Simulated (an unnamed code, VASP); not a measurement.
# Cross-check of VO2 between VASP and the unnamed code, part 2 of 3

Wanted: the spread between two codes on one cell, functional and k mesh. The cell is taken from a series of VASP runs on this material, whose earlier steps may have relaxed, scaled or displaced it; both programs get it as it stands.

VASP 6.6.1 and the unnamed code.

So far: Set-up; VASP: zone-centre phonons, LDA, DFT+U.

**2. VASP: zone-centre phonons, LDA, DFT+U (continued)**

Level of this step: LDA, DFT+U (V d 4 eV), spin-polarised from a ferromagnetic start; plane waves and PAW (V_sv, O) (VASP).

Parts of OUTCAR (step 2):

```text
ion  position               nearest neighbor table
   1  0.250  1.000  0.250-   8 1.88   9 1.88  10 1.95   7 1.95  12 1.95   5 1.95
   2  0.750  0.500  0.250-   7 1.88  10 1.88   9 1.95   8 1.95  11 1.95   6 1.95
   3  0.750  0.000  0.750-   6 1.88  11 1.88  12 1.95   5 1.95  10 1.95   7 1.95
   4  0.250  0.500  0.750-   5 1.88  12 1.88  11 1.95   6 1.95   9 1.95   8 1.95
   5  0.100  0.800  0.900-   4 1.88   3 1.95   1 1.95
   6  0.900  0.300  0.600-   3 1.88   4 1.95   2 1.95
   7  0.900  0.200  0.100-   2 1.88   1 1.95   3 1.95
   8  0.100  0.700  0.400-   1 1.88   2 1.95   4 1.95
   9  0.400  0.300  0.100-   1 1.88   2 1.95   4 1.95
  10  0.600  0.800  0.400-   2 1.88   1 1.95   3 1.95
  11  0.600  0.700  0.900-   3 1.88   4 1.95   2 1.95
  12  0.400  0.200  0.600-   4 1.88   3 1.95   1 1.95

  LATTYP: Found a simple monoclinic cell.
 ALAT       =     5.3441028857
 B/A-ratio  =     0.8298903733
 C/A-ratio  =     1.0000819963
 COS(beta)  =    -0.3784211455

 Subroutine GETGRP returns: Found  4 space group operations
 (whereof  2 operations were pure point group operations)

The static configuration has the point symmetry S_2 .
 The point group associated with its full space group is C_2h.

 Found     30 irreducible k-points:

   k-points           NKPTS =     30   k-points in BZ     NKDIM =     30   number of bands    NBANDS=     68

   dimension x,y,z NGX =    40 NGY =   36 NGZ =   40
   dimension x,y,z NGXF=    80 NGYF=   72 NGZF=   80

   ENCUT  =  520.0 eV  38.22 Ry    6.18 a.u.   9.94  8.25  9.94*2*pi/ulx,y,z

   NELECT =     100.0000    total number of electrons

 k-points in reciprocal lattice and weights: Automatic mesh
   0.00000000  0.00000000  0.00000000       0.013
   0.25000000  0.00000000  0.00000000       0.025
   0.50000000  0.00000000  0.00000000       0.013
   0.00000000  0.20000000  0.00000000       0.025
   0.25000000  0.20000000  0.00000000       0.050
   0.50000000  0.20000000  0.00000000       0.025
   0.00000000  0.40000000  0.00000000       0.025
   0.25000000  0.40000000  0.00000000       0.050
   0.50000000  0.40000000  0.00000000       0.025
[...]
0.25000000  0.40000000  0.50000000       0.050
   0.50000000  0.40000000  0.50000000       0.025

atom =   1  type =  1  l = 2

 onsite density matrix

spin component  1

  0.4532 -0.1432  0.1539  0.1461  0.0346
 -0.1432  0.3154 -0.0207 -0.1301 -0.0639
  0.1539 -0.0207  0.3968  0.2485  0.0655
  0.1461 -0.1301  0.2485  0.5469  0.1308
  0.0346 -0.0639  0.0655  0.1308  0.2162

spin component  2

  0.2262 -0.0200 -0.0221 -0.0957 -0.0437
 -0.0200  0.2085  0.0886  0.0199 -0.0153
 -0.0221  0.0886  0.1729 -0.0171 -0.0221
 -0.0957  0.0199 -0.0171  0.1484  0.0151
 -0.0437 -0.0153 -0.0221  0.0151  0.1424

 occupancies and eigenvectors

  o =  0.0632  v =  0.0000  0.0000  0.0000  0.0000  0.0000 -0.4681  0.2924 -0.4747 -0.6527 -0.2097      0.0000  0.0000  0.0000  0.0000  0.0000  0.0000  0.0000  0.0000  0.0000  0.0000
  o =  0.1149  v =  0.0000  0.0000  0.0000  0.0000  0.0000 -0.3781 -0.5965  0.5562 -0.2972 -0.3217      0.0000  0.0000  0.0000  0.0000  0.0000  0.0000  0.0000  0.0000  0.0000  0.0000
  o =  0.1282  v =  0.0000  0.0000  0.0000  0.0000  0.0000 -0.0050 -0.0004  0.2493 -0.4529  0.8560      0.0000  0.0000  0.0000  0.0000  0.0000  0.0000  0.0000  0.0000  0.0000  0.0000
  o =  0.1449  v =  0.3791  0.5962 -0.5572  0.2949  0.3216  0.0000  0.0000  0.0000  0.0000  0.0000      0.0000  0.0000  0.0000  0.0000  0.0000  0.0000  0.0000  0.0000  0.0000  0.0000
  o =  0.1657  v = -0.0059 -0.0004  0.2492 -0.4538  0.8555  0.0000  0.0000  0.0000  0.0000  0.0000      0.0000  0.0000  0.0000  0.0000  0.0000  0.0000  0.0000  0.0000  0.0000  0.0000
  o =  0.2758  v =  0.0000  0.0000  0.0000  0.0000  0.0000  0.3790  0.5980  0.5524 -0.3033 -0.3189      0.0000  0.0000  0.0000  0.0000  0.0000  0.0000  0.0000  0.0000  0.0000  0.0000
  o =  0.3056  v =  0.3789  0.5977  0.5526 -0.3035 -0.3191  0.0000  0.0000  0.0000  0.0000  0.0000      0.0000  0.0000  0.0000  0.0000  0.0000  0.0000  0.0000  0.0000  0.0000  0.0000
[...]
-1.409933  3.547233  4.414629     0.211446   -0.250116   -0.133454
      3.514602  1.329724  3.066552     0.211446    0.250116   -0.133454
      4.593876  0.887786  0.622166    -0.211446    0.250116    0.133454
     -0.330659  3.105296  1.970243    -0.211446   -0.250116    0.133454
      1.922794  1.328881  0.546864     0.211345    0.249977   -0.133292
      2.340423  3.546391  2.045544     0.211345   -0.249977   -0.133292
      1.261149  3.106138  4.489931    -0.211345   -0.249977    0.133292
      0.843520  0.888629  2.991251    -0.211345    0.249977    0.133292

   2 f  =   20.132742 THz   126.497747 2PiTHz  671.555978 cm-1    83.262292 meV
             X         Y         Z           dx          dy          dz
      0.796281  4.434486  1.259206     0.000135    0.000360   -0.000114
      3.466936  2.216976  1.333202     0.000135   -0.000360   -0.000114
      2.387662  0.000534  3.777589     0.000135    0.000360   -0.000114
     -0.282994  2.218044  3.703593     0.000135   -0.000360   -0.000114
     -1.409933  3.547233  4.414629    -0.297646    0.179790   -0.065055
      3.514602  1.329724  3.066552    -0.297646   -0.179790   -0.065055
      4.593876  0.887786  0.622166    -0.297646    0.179790   -0.065055
     -0.330659  3.105296  1.970243    -0.297646   -0.179790   -0.065055
      1.922794  1.328881  0.546864     0.297381    0.179334    0.065223
      2.340423  3.546391  2.045544     0.297381   -0.179334    0.065223
      1.261149  3.106138  4.489931     0.297381    0.179334    0.065223
      0.843520  0.888629  2.991251     0.297381   -0.179334    0.065223

   3 f  =   20.117667 THz   126.403030 2PiTHz  671.053141 cm-1    83.199948 meV
             X         Y         Z           dx          dy          dz
      0.796281  4.434486  1.259206    -0.000063    0.000162    0.000184
      3.466936  2.216976  1.333202     0.000063    0.000162   -0.000184
      2.387662  0.000534  3.777589    -0.000063    0.000162    0.000184
     -0.282994  2.218044  3.703593     0.000063    0.000162   -0.000184
     -1.409933  3.547233  4.414629    -0.068932    0.179339    0.296320
      3.514602  1.329724  3.066552     0.068932    0.179339   -0.296320
      4.593876  0.887786  0.622166    -0.068932    0.179339    0.296320
     -0.330659  3.105296  1.970243     0.068932    0.179339   -0.296320
      1.922794  1.328881  0.546864    -0.068865   -0.179626    0.297107
      2.340423  3.546391  2.045544     0.068865   -0.179626   -0.297107
      1.261149  3.106138  4.489931    -0.068865   -0.179626    0.297107
      0.843520  0.888629  2.991251     0.068865   -0.179626   -0.297107

   4 f  =   17.979800 THz   112.970418 2PiTHz  599.741587 cm-1    74.358446 meV
             X         Y         Z           dx          dy          dz
      0.796281  4.434486  1.259206    -0.125134   -0.102612   -0.055992
      3.466936  2.216976  1.333202     0.125134   -0.102612    0.055992
      2.387662  0.000534  3.777589     0.125134    0.102612    0.055992
     -0.282994  2.218044  3.703593    -0.125134    0.102612   -0.055992
     -1.409933  3.547233  4.414629     0.255050   -0.212200   -0.026439
      3.514602  1.329724  3.066552    -0.255050   -0.212200    0.026439
      4.593876  0.887786  0.622166    -0.255050    0.212200    0.026439
     -0.330659  3.105296  1.970243     0.255050    0.212200   -0.026439
      1.922794  1.328881  0.546864     0.254244    0.211172   -0.025799
      2.340423  3.546391  2.045544    -0.254244    0.211172    0.025799
      1.261149  3.106138  4.489931    -0.254244   -0.211172    0.025799
      0.843520  0.888629  2.991251     0.254244   -0.211172   -0.025799

   5 f  =   17.979605 THz   112.969191 2PiTHz  599.735075 cm-1    74.357639 meV
             X         Y         Z           dx          dy          dz
      0.796281  4.434486  1.259206    -0.003282   -0.102423    0.136866
      3.466936  2.216976  1.333202    -0.003282    0.102423    0.136866
      2.387662  0.000534  3.777589     0.003282    0.102423   -0.136866
     -0.282994  2.218044  3.703593     0.003282   -0.102423   -0.136866
     -1.409933  3.547233  4.414629    -0.133252    0.212040    0.217815
      3.514602  1.329724  3.066552    -0.133252   -0.212040    0.217815
      4.593876  0.887786  0.622166     0.133252   -0.212040   -0.217815
     -0.330659  3.105296  1.970243     0.133252    0.212040   -0.217815
      1.922794  1.328881  0.546864     0.133000    0.212033   -0.218996
      2.340423  3.546391  2.045544     0.133000   -0.212033   -0.218996
      1.261149  3.106138  4.489931    -0.133000   -0.212033    0.218996
      0.843520  0.888629  2.991251    -0.133000    0.212033    0.218996

   6 f  =   17.074229 THz   107.280547 2PiTHz  569.534988 cm-1    70.613307 meV
             X         Y         Z           dx          dy          dz
      0.796281  4.434486  1.259206     0.001068    0.000389    0.000958
      3.466936  2.216976  1.333202    -0.001068    0.000389   -0.000958
      2.387662  0.000534  3.777589    -0.001068   -0.000389   -0.000958
     -0.282994  2.218044  3.703593     0.001068   -0.000389    0.000958
     -1.409933  3.547233  4.414629    -0.211272    0.249018    0.131974
      3.514602  1.329724  3.066552     0.211272    0.249018   -0.131974
      4.593876  0.887786  0.622166     0.211272   -0.249018   -0.131974
     -0.330659  3.105296  1.970243    -0.211272   -0.249018    0.131974
      1.922794  1.328881  0.546864     0.212054    0.251414   -0.133262
      2.340423  3.546391  2.045544    -0.212054    0.251414    0.133262
      1.261149  3.106138  4.489931    -0.212054   -0.251414    0.133262
      0.843520  0.888629  2.991251     0.212054   -0.251414   -0.133262

   7 f  =   16.042779 THz   100.799753 2PiTHz  535.129505 cm-1    66.347573 meV
             X         Y         Z           dx          dy          dz
      0.796281  4.434486  1.259206    -0.091342    0.150532    0.057230
      3.466936  2.216976  1.333202    -0.091342   -0.150532    0.057230
      2.387662  0.000534  3.777589    -0.091342    0.150532    0.057230
     -0.282994  2.218044  3.703593    -0.091342   -0.150532    0.057230
     -1.409933  3.547233  4.414629     0.081160   -0.314147   -0.051089
      3.514602  1.329724  3.066552     0.081160    0.314147   -0.051089
      4.593876  0.887786  0.622166     0.081160   -0.314147   -0.051089
     -0.330659  3.105296  1.970243     0.081160    0.314147   -0.051089
      1.922794  1.328881  0.546864     0.081715    0.313947   -0.050956
      2.340423  3.546391  2.045544     0.081715   -0.313947   -0.050956
      1.261149  3.106138  4.489931     0.081715    0.313947   -0.050956
      0.843520  0.888629  2.991251     0.081715   -0.313947   -0.050956

   8 f  =   16.042333 THz   100.796949 2PiTHz  535.114617 cm-1    66.345727 meV
             X         Y         Z           dx          dy          dz
      0.796281  4.434486  1.259206    -0.128515    0.108367    0.076141
      3.466936  2.216976  1.333202     0.128515    0.108367   -0.076141
      2.387662  0.000534  3.777589    -0.128515    0.108367    0.076141
     -0.282994  2.218044  3.703593     0.128515    0.108367   -0.076141
     -1.409933  3.547233  4.414629     0.269020   -0.096401   -0.161959
      3.514602  1.329724  3.066552    -0.269020   -0.096401    0.161959
      4.593876  0.887786  0.622166     0.269020   -0.096401   -0.161959
     -0.330659  3.105296  1.970243    -0.269020   -0.096401    0.161959
      1.922794  1.328881  0.546864    -0.269763   -0.096953    0.160859
    [... 420 further lines ...]
      2.340423  3.546391  2.045544     0.198467    0.000204   -0.095144
      1.261149  3.106138  4.489931     0.198467   -0.000204   -0.095144
      0.843520  0.888629  2.991251     0.198467    0.000204   -0.095144

 ELASTIC MODULI CONTR FROM IONIC RELAXATION (kBar)
 Direction    XX          YY          ZZ          XY          YZ          ZX
 --------------------------------------------------------------------------------
 XX        -361.0061    103.2697    245.3262     -0.0000     -0.0000   -103.9243
 YY         103.2697   -151.0715     50.6397      0.0000      0.0000    -57.7550
 ZZ         245.3262     50.6397   -353.7242     -0.0000     -0.0000    109.6129
 XY          -0.0000      0.0000     -0.0000   -209.2588    -93.0037      0.0000
 YZ          -0.0000      0.0000     -0.0000    -93.0037   -297.4278      0.0000
 ZX        -103.9243    -57.7550    109.6129      0.0000      0.0000   -127.4749
 --------------------------------------------------------------------------------

 total charge
# of ion       s       p       d       tot
------------------------------------------
    1        2.303   6.361   2.795  11.459
    2        2.303   6.361   2.795  11.459
    3        2.303   6.361   2.795  11.459
    4        2.303   6.361   2.795  11.459
    5        1.559   3.494   0.000   5.052
    6        1.559   3.494   0.000   5.052
    7        1.559   3.494   0.000   5.052
    8        1.559   3.494   0.000   5.052
    9        1.559   3.494   0.000   5.052
   10        1.559   3.494   0.000   5.052
   11        1.559   3.494   0.000   5.052
   12        1.559   3.494   0.000   5.052
--------------------------------------------------
tot         21.681  53.395  11.180  86.257

 magnetization (x)
# of ion       s       p       d       tot
------------------------------------------
    1        0.013   0.011   1.027   1.051
    2        0.013   0.011   1.027   1.051
    3        0.013   0.011   1.027   1.051
    4        0.013   0.011   1.027   1.051
    5       -0.002  -0.039   0.000  -0.041
    6       -0.002  -0.039   0.000  -0.041
    7       -0.002  -0.039   0.000  -0.041
    8       -0.002  -0.039   0.000  -0.041
    9       -0.002  -0.038   0.000  -0.040
   10       -0.002  -0.038   0.000  -0.040
   11       -0.002  -0.038   0.000  -0.040
   12       -0.002  -0.038   0.000  -0.040
--------------------------------------------------
tot          0.035  -0.262   4.107   3.880
```

CONTCAR:

```
VO2
   1.00000000000000
     5.3424908930999999    0.0000000000000000    0.1480217490000000
     0.0000000000000000    4.4350195387999998    0.0000000000000000
    -2.1585484250999998    0.0000000000000000    4.8887732970000002
  V               O
     4     8
Direct
     0.2500551737999999    0.9998796098999989    0.2499998730000002
     0.7499448262000001    0.4998796098999989    0.2500001269999998
     0.7499448262000001    0.0001203901000011    0.7500001269999998
     0.2500551737999999    0.5001203901000011    0.7499998730000002
     0.0997190749000012    0.7998236278999968    0.8999944217000007
     0.9002809250999988    0.2998236278999968    0.6000055782999993
     0.9002809250999988    0.2001763721000032    0.1000055782999993
     0.0997190749000012    0.7001763721000032    0.3999944217000007
     0.3989810636419936    0.2996336516999989    0.0967126151877282
     0.5997942390999995    0.7996336516999989    0.4002562116999968
     0.5997942390999995    0.7003663483000011    0.9002562116999968
     0.4002057609000005    0.2003663483000011    0.5997437883000032
```

The magnetic state follows from one typed start and may not be the lowest. The last energy, forces, stress and levels in OUTCAR belong to the last displaced cell, not to the cell of POSCAR.

What the underlying runs cost (LDA+U, spin-polarised, VO2, 12 atoms, k-mesh 4×5×4), on shared hosts:

| program | run | cutoff | hardware | wall time |
| --- | --- | --- | --- | --- |
| VASP | finite displacements | 520 eV | 8 MPI ranks of Intel Xeon 6975P-C (Granite Rapids) | not given |
| unnamed code | DFPT phonons | 420 eV | 4 threads of Arm Neoverse V2 | 6.8 min |

[end of part 2 of 3]

[Lines on the potential files, build, host, timing and source positions are cut from VASP's logs without a mark.]

[Logs are printed without paths, hosts, clocks, repeated set-up lines and the standing remarks that a program may print on its own settings, such as how far it seeks lower states.]

[Hosts, paths, dates, database ids (printed as entryN), source tags and the programs' standing remarks are cut or masked in the printed files.]
